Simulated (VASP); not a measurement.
# PW (Pnma) in VASP: single point with r2SCAN

Aim: the single point of PW with r2SCAN.

Program: VASP 6.6.1. These are calculated values, not measurements. Logs are shortened: lines on timing, memory, paths and dates and some standing lists are left out, and cuts for length are marked.

## 1. The cell of the first run

Symmetry: Pnma, No. 62, orthorhombic system. The conventional cell has a = 5.740 Å, b = 3.265 Å, c = 6.207 Å, α = 90.00°, β = 90.00°, γ = 90.00°. Within 3.3 Å of P (site symmetry m) lie 6 W at 2.46 to 2.56 Å and 4 P at 2.81 to 3.27 Å. Within 3.3 Å of W (site symmetry m) lie 6 P at 2.46 to 2.56 Å and 6 W at 2.85 to 3.27 Å.

## 2. Single point, r2SCAN

Input file POSCAR:

```
PW
1.0
    5.7399250177      0.0000000000      0.0000000000
    0.0000000000      3.2652910412      0.0000000000
    0.0000000000      0.0000000000      6.2074840118
P W
4 4
Direct
    0.8144793434      0.7500000000      0.5674862095
    0.1855206566      0.2500000000      0.4325137905
    0.6855206566      0.2500000000      0.0674862095
    0.3144793434      0.7500000000      0.9325137905
   -0.0137933007      0.7500000000      0.1873464455
    0.0137933007      0.2500000000      0.8126535545
    0.5137933007      0.2500000000      0.6873464455
    0.4862066993      0.7500000000      0.3126535545
```

Input file INCAR.step1:

```
SYSTEM = PW
  PREC = Accurate
  ENCUT = 520
  ISMEAR = 0
  SIGMA = 0.1
  LREAL = .False.
  LASPH = .True.
  NELM = 80
  NBANDS = 48
  GGA = PE
  ALGO = Normal
  EDIFF = 1E-4
  LWAVE = .True.
  LCHARG = .False.
```

Input file INCAR.step2:

```
SYSTEM = PW
  PREC = Accurate
  ENCUT = 520
  EDIFF = 1E-7
  ISMEAR = 0
  SIGMA = 0.1
  LREAL = .False.
  LASPH = .True.
  NELM = 80
  ALGO = Normal
  ISIF = 2
  LWAVE = .False.
  LCHARG = .False.
  METAGGA = R2SCAN
  LMIXTAU = .True.
  NBANDS = 48
  ISTART = 1
```

Input file KPOINTS:

```
Automatic mesh
0
Gamma
  6 12 6
  0 0 0
```

Potentials or basis: VASP PAW PBE potentials, release 64 (P, W_sv).

Started as:

```bash
$ cat potpaw_PBE.64/P/POTCAR potpaw_PBE.64/W_sv/POTCAR > POTCAR
$ cp INCAR.step1 INCAR
$ mpirun -np 1 vasp_std > vasp.out
$ cp INCAR.step2 INCAR
$ mpirun -np 1 vasp_std > vasp.out
```

OUTCAR:

```text
SYSTEM = PW
   PREC = Accurate
   ENCUT = 520
   EDIFF = 1E-7
   ISMEAR = 0
   LREAL = .False.
   LASPH = .True.
   NELM = 80
   ISIF = 2
   METAGGA = R2SCAN
   ISTART = 1

 ion  position               nearest neighbor table
   1  0.814  0.750  0.567-   8 2.46   7 2.49   7 2.49   6 2.51   6 2.51   5 2.56   2 2.81   2 2.81

   2  0.186  0.250  0.433-   7 2.46   8 2.49   8 2.49   5 2.51   5 2.51   6 2.56   1 2.81   1 2.81

   3  0.686  0.250  0.067-   6 2.46   5 2.49   5 2.49   8 2.51   8 2.51   7 2.56   4 2.81   4 2.81

   4  0.314  0.750  0.933-   5 2.46   6 2.49   6 2.49   7 2.51   7 2.51   8 2.56   3 2.81   3 2.81

   5  0.986  0.750  0.187-   4 2.46   3 2.49   3 2.49   2 2.51   2 2.51   1 2.56   6 2.85   6 2.85
                             8 2.97   8 2.97
   6  0.014  0.250  0.813-   3 2.46   4 2.49   4 2.49   1 2.51   1 2.51   2 2.56   5 2.85   5 2.85
                             7 2.97   7 2.97
   7  0.514  0.250  0.687-   2 2.46   1 2.49   1 2.49   4 2.51   4 2.51   3 2.56   8 2.85   8 2.85
                             6 2.97   6 2.97
   8  0.486  0.750  0.313-   1 2.46   2 2.49   2 2.49   3 2.51   3 2.51   4 2.56   7 2.85   7 2.85
                             5 2.97   5 2.97

  LATTYP: Found a simple orthorhombic cell.
 ALAT       =     3.2652910412
 B/A-ratio  =     1.7578601556
 C/A-ratio  =     1.9010507589

  Lattice vectors:

 A1 = (   0.0000000000,  -3.2652910412,   0.0000000000)
 A2 = (   5.7399250177,   0.0000000000,   0.0000000000)
 A3 = (   0.0000000000,   0.0000000000,   6.2074840118)

Analysis of symmetry for initial positions (statically):
=====================================================================
 Subroutine PRICEL returns:
 Original cell was already a primitive cell.

 Routine SETGRP: Setting up the symmetry group for a
 simple orthorhombic supercell.

 Subroutine GETGRP returns: Found  8 space group operations
 (whereof  2 operations were pure point group operations)
 out of a pool of  8 trial point group operations.

The static configuration has the point symmetry S_2 .
 The point group associated with its full space group is D_2h.

Analysis of symmetry for dynamics (positions and initial velocities):
=====================================================================
 Subroutine PRICEL returns:
 Original cell was already a primitive cell.

 Routine SETGRP: Setting up the symmetry group for a
 simple orthorhombic supercell.

 Subroutine GETGRP returns: Found  8 space group operations
 (whereof  2 operations were pure point group operations)
 out of a pool of  8 trial point group operations.

The dynamic configuration has the point symmetry S_2 .
 The point group associated with its full space group is D_2h.

 Subroutine INISYM returns: Found  8 space group operations
 (whereof  2 operations are pure point group operations),
 and found     1 'primitive' translations

----------------------------------------------------------------------------------------

                                     Primitive cell

  volume of cell :     116.3439

  direct lattice vectors                    reciprocal lattice vectors
     5.739925018  0.000000000  0.000000000     0.174218304  0.000000000  0.000000000
     0.000000000  3.265291041  0.000000000     0.000000000  0.306251414  0.000000000
     0.000000000  0.000000000  6.207484012     0.000000000  0.000000000  0.161095864

  length of vectors
     5.739925018  3.265291041  6.207484012     0.174218304  0.306251414  0.161095864

  position of ions in fractional coordinates (direct lattice)
     0.814479343  0.750000000  0.567486209
     0.185520657  0.250000000  0.432513791
     0.685520657  0.250000000  0.067486209
     0.314479343  0.750000000  0.932513791
     0.986206699  0.750000000  0.187346445
     0.013793301  0.250000000  0.812653555
     0.513793301  0.250000000  0.687346445
     0.486206699  0.750000000  0.312653555

  ion indices of the primitive-cell ions
   primitive index   ion index
                 1           1
                 2           2
                 3           3
                 4           4
                 5           5
                 6           6
                 7           7
                 8           8

----------------------------------------------------------------------------------------

 KPOINTS: Automatic mesh

Automatic generation of k-mesh.
 Grid dimensions read from file:
 generate k-points for:    6   12    6

 Generating k-lattice:

  Cartesian coordinates                     Fractional coordinates (reciprocal lattice)
     0.029036384  0.000000000  0.000000000     0.166666667  0.000000000  0.000000000
     0.000000000  0.025520951  0.000000000     0.000000000  0.083333333  0.000000000
     0.000000000  0.000000000  0.026849311     0.000000000  0.000000000  0.166666667

  Length of vectors
     0.029036384  0.025520951  0.026849311

  Shift w.r.t. Gamma in fractional coordinates (k-lattice)
     0.000000000  0.000000000  0.000000000

 Subroutine IBZKPT returns following result:
 ===========================================

 Found    112 irreducible k-points:

 Following reciprocal coordinates:
            Coordinates               Weight
  0.000000  0.000000  0.000000      1.000000
  0.166667  0.000000  0.000000      2.000000
  0.333333  0.000000  0.000000      2.000000
  0.500000  0.000000  0.000000      1.000000
  0.000000  0.083333  0.000000      2.000000
  0.166667  0.083333  0.000000      4.000000
[... 16 lines left out ...]
  0.333333  0.416667  0.000000      4.000000
  0.500000  0.416667  0.000000      2.000000
 [... further k-points ...]
   k-points           NKPTS =    112   k-points in BZ     NKDIM =    112   number of bands    NBANDS=     48
   number of dos      NEDOS =    301   number of ions     NIONS =      8
   total plane-waves  NPLWV =  55296
   dimension x,y,z NGX =    48 NGY =   24 NGZ =   48
   dimension x,y,z NGXF=    96 NGYF=   48 NGZF=   96
   ions per type =               4   4
   NGX,Y,Z   is equivalent  to a cutoff of  13.90, 12.22, 12.86 a.u.
   NGXF,Y,Z  is equivalent  to a cutoff of  27.80, 24.44, 25.71 a.u.
 SYSTEM =  PW
   PREC   = accura    normal or accurate (medium, high low for compatibility)
   ISTART =      1    job   : 0-new  1-cont  2-samecut
   ICHARG =      0    charge: 1-file 2-atom 10-const
   ISPIN  =      1    spin polarized calculation?
   LNONCOLLINEAR =      F non collinear calculations
   LSORBIT =      F    spin-orbit coupling
   LASPH  =      T    aspherical Exc in radial PAW
   ENCUT  =  520.0 eV  38.22 Ry    6.18 a.u.  10.67  6.07 11.54*2*pi/ulx,y,z
   NELM   =     80;   NELMIN=  2; NELMDL=  0     # of ELM steps
   EDIFF  = 0.1E-06   stopping-criterion for ELM
   LREAL  =      F    real-space projection
   EDIFFG = 0.1E-05   stopping-criterion for IOM
   NSW    =      0    number of steps for IOM
   IBRION =     -1    ionic relax: 0-MD 1-quasi-New 2-CG
   NFREE  =      0    steps in history (QN), initial steepest desc. (CG)
   ISIF   =      2    stress and relaxation
   ISYM   =      2    0-nonsym 1-usesym 2-fastsym
   POTIM  = 0.5000    time-step for ionic-motion
   TEBEG  =    0.0;   TEEND  =   0.0 temperature during run
   PSTRESS=    0.0 pullay stress
   NELECT =      76.0000    total number of electrons
   NUPDOWN=      -1.0000    fix difference up-down
   EMIN   =  10.00;   EMAX   =-10.00  energy-range for DOS
   EFERMI =   0.00;   METHOD = LEGACY
   ISMEAR =     0;   SIGMA  =   0.10  broadening in eV -4-tet -1-fermi 0-gaus
   EFERMI_NEDOS =   21; number of points for ismear=-14 and -15
   IALGO  =     38    algorithm
   IMIX   =      4    mixing-type and parameters
     AMIX     =   0.40;   BMIX     =  1.00
     AMIX_MAG =   1.60;   BMIX_MAG =  1.00
  volume/ion in A,a.u.               =      14.54        98.14
  Fermi-wavevector in a.u.,A,eV,Ry     =   1.420468  2.684295 27.452874  2.017729
  Thomas-Fermi vector in A             =   2.541380
   LORBIT       =      0    0 simple, 1 ext, 2 COOP (PROOUT), +10 PAW based schemes
   METAGGA = R2SCAN    functional components
   LHFCALC =     F    Hartree Fock is set to
   AEXX    =    0.0000 exact exchange contribution
   IVDW    =     0    specifies the selected vdW correction
   LEPSILON=     F    determine dielectric tensor
   LRPA    =     F    only Hartree local field effects (RPA)
 non-spin polarized calculation
 Gauss-broadening in eV      SIGMA  =   0.10
  energy-cutoff  :      520.00
  volume of cell :      116.34
 maximum number of plane-waves:      3168
 NGX is ok and might be reduce to    48
   NGX = 21   NGY = 13   NGZ = 23

 number of electron      76.0000013 magnetization

 Free energy of the ion-electron system (eV)
  ---------------------------------------------------
  ext. energy  EPLUGINS =         0.00000000
  ---------------------------------------------------
  free energy    TOTEN  =      -244.38514401 eV

  energy without entropy =     -244.37102880  energy(sigma->0) =     -244.37808641

 E-fermi :  11.3385     XC(G=0): -13.6878

 val. band max:       11.3217334335   @ k =   0.0000   0.1667   0.0000
 cond. band min:      11.3422040932   @ k =   0.5000   0.3333   0.0000
 fundamental gap:      0.0204706597
 Fermi energy:        11.3384984232

 k-point     1 :       0.0000    0.0000    0.0000
  band No.  band energies     occupation
      1     -64.9543      2.00000
      2     -64.9297      2.00000
      3     -64.9118      2.00000
      4     -64.8874      2.00000
      5     -28.8909      2.00000
      6     -28.8230      2.00000
[... 40 lines left out ...]
     47      14.9084      0.00000
     48      14.9403      0.00000

 k-point     2 :       0.1667    0.0000    0.0000
  band No.  band energies     occupation
      1     -64.9526      2.00000
      2     -64.9313      2.00000
      3     -64.9102      2.00000
      4     -64.8890      2.00000
      5     -28.8755      2.00000
      6     -28.8015      2.00000
[... 1114 lines left out ...]
 k-point    24 :       0.5000    0.4167    0.0000
  band No.  band energies     occupation
      1     -64.9200      2.00000
      2     -64.9200      2.00000
      3     -64.9090      2.00000
      4     -64.9090      2.00000
      5     -28.7870      2.00000
      6     -28.7870      2.00000
[... 40 lines left out ...]
     47      14.9799      0.00000
     48      14.9799      0.00000

 [... further k-points ...]

------------------------ aborting loop because EDIFF is reached ----------------------------------------

  FORCE on cell =-STRESS in cart. coord.  units (eV):
  Direction    XX          YY          ZZ          XY          YZ          ZX
  --------------------------------------------------------------------------------------
  -------------------------------------------------------------------------------------
  Total        0.1113330      0.2166413      0.0602253      0.0000000      0.0000000      0.0000000
  in kB        1.5331711      2.9833767      0.8293647      0.0000000      0.0000000      0.0000000
  external PRESSURE =       1.7819708 kB  Pullay stress =       0.0000000 kB

 VOLUME and BASIS-vectors are now :
 -----------------------------------------------------------------------------
  energy-cutoff  :      520.00
  volume of cell :      116.34
      direct lattice vectors                 reciprocal lattice vectors
     5.739925018  0.000000000  0.000000000     0.174218304  0.000000000  0.000000000
     0.000000000  3.265291041  0.000000000     0.000000000  0.306251414  0.000000000
     0.000000000  0.000000000  6.207484012     0.000000000  0.000000000  0.161095864

 POSITION                                       TOTAL-FORCE (eV/Angst)
 -----------------------------------------------------------------------------------
      4.67505      2.44897      3.52266        -0.001631     -0.000000      0.000871
      1.06487      0.81632      2.68482         0.001631     -0.000000     -0.000871
      3.93484      0.81632      0.41892         0.001631     -0.000000      0.000871
      1.80509      2.44897      5.78856        -0.001631     -0.000000     -0.000871
      5.66075      2.44897      1.16295        -0.003225     -0.000000      0.017113
      0.07917      0.81632      5.04453         0.003225     -0.000000     -0.017113
      2.94914      0.81632      4.26669         0.003225     -0.000000      0.017113
      2.79079      2.44897      1.94079        -0.003225      0.000000     -0.017113
 -----------------------------------------------------------------------------------
    total drift:                                0.000000      0.000000      0.000000

  FREE ENERGIE OF THE ION-ELECTRON SYSTEM (eV)
  ---------------------------------------------------
  free  energy   TOTEN  =      -244.3851440147 eV

  energy  without entropy=     -244.3710288025  energy(sigma->0) =     -244.37808641
```

Run time: 12 min. Hardware: 1 thread of Intel Xeon 6975P-C (Granite Rapids), shared host; peak memory 0.56 GiB.

Results:

| Item | Value |
| --- | --- |
| Free energy | -244.3851 eV |
| Pressure | 0.2 GPa |
| Largest force | 0.017 eV/Å |
| Band gap on the k mesh | zero (bands 38 and 39 overlap by 1.59 eV) |

Forces on the atoms (eV/Å):
```
P   -0.002  0.000  0.001
P    0.002  0.000 -0.001
P    0.002  0.000  0.001
P   -0.002  0.000 -0.001
W   -0.003  0.000  0.017
W    0.003  0.000 -0.017
W    0.003  0.000  0.017
W   -0.003  0.000 -0.017
```

Caveat: the PAW data sets were made with another functional, which shifts forces and pressure a little; spin-orbit coupling is left out, which moves the levels of the heavy elements.

The gap in the log of VASP goes by the Fermi energy; the results here count the filled bands.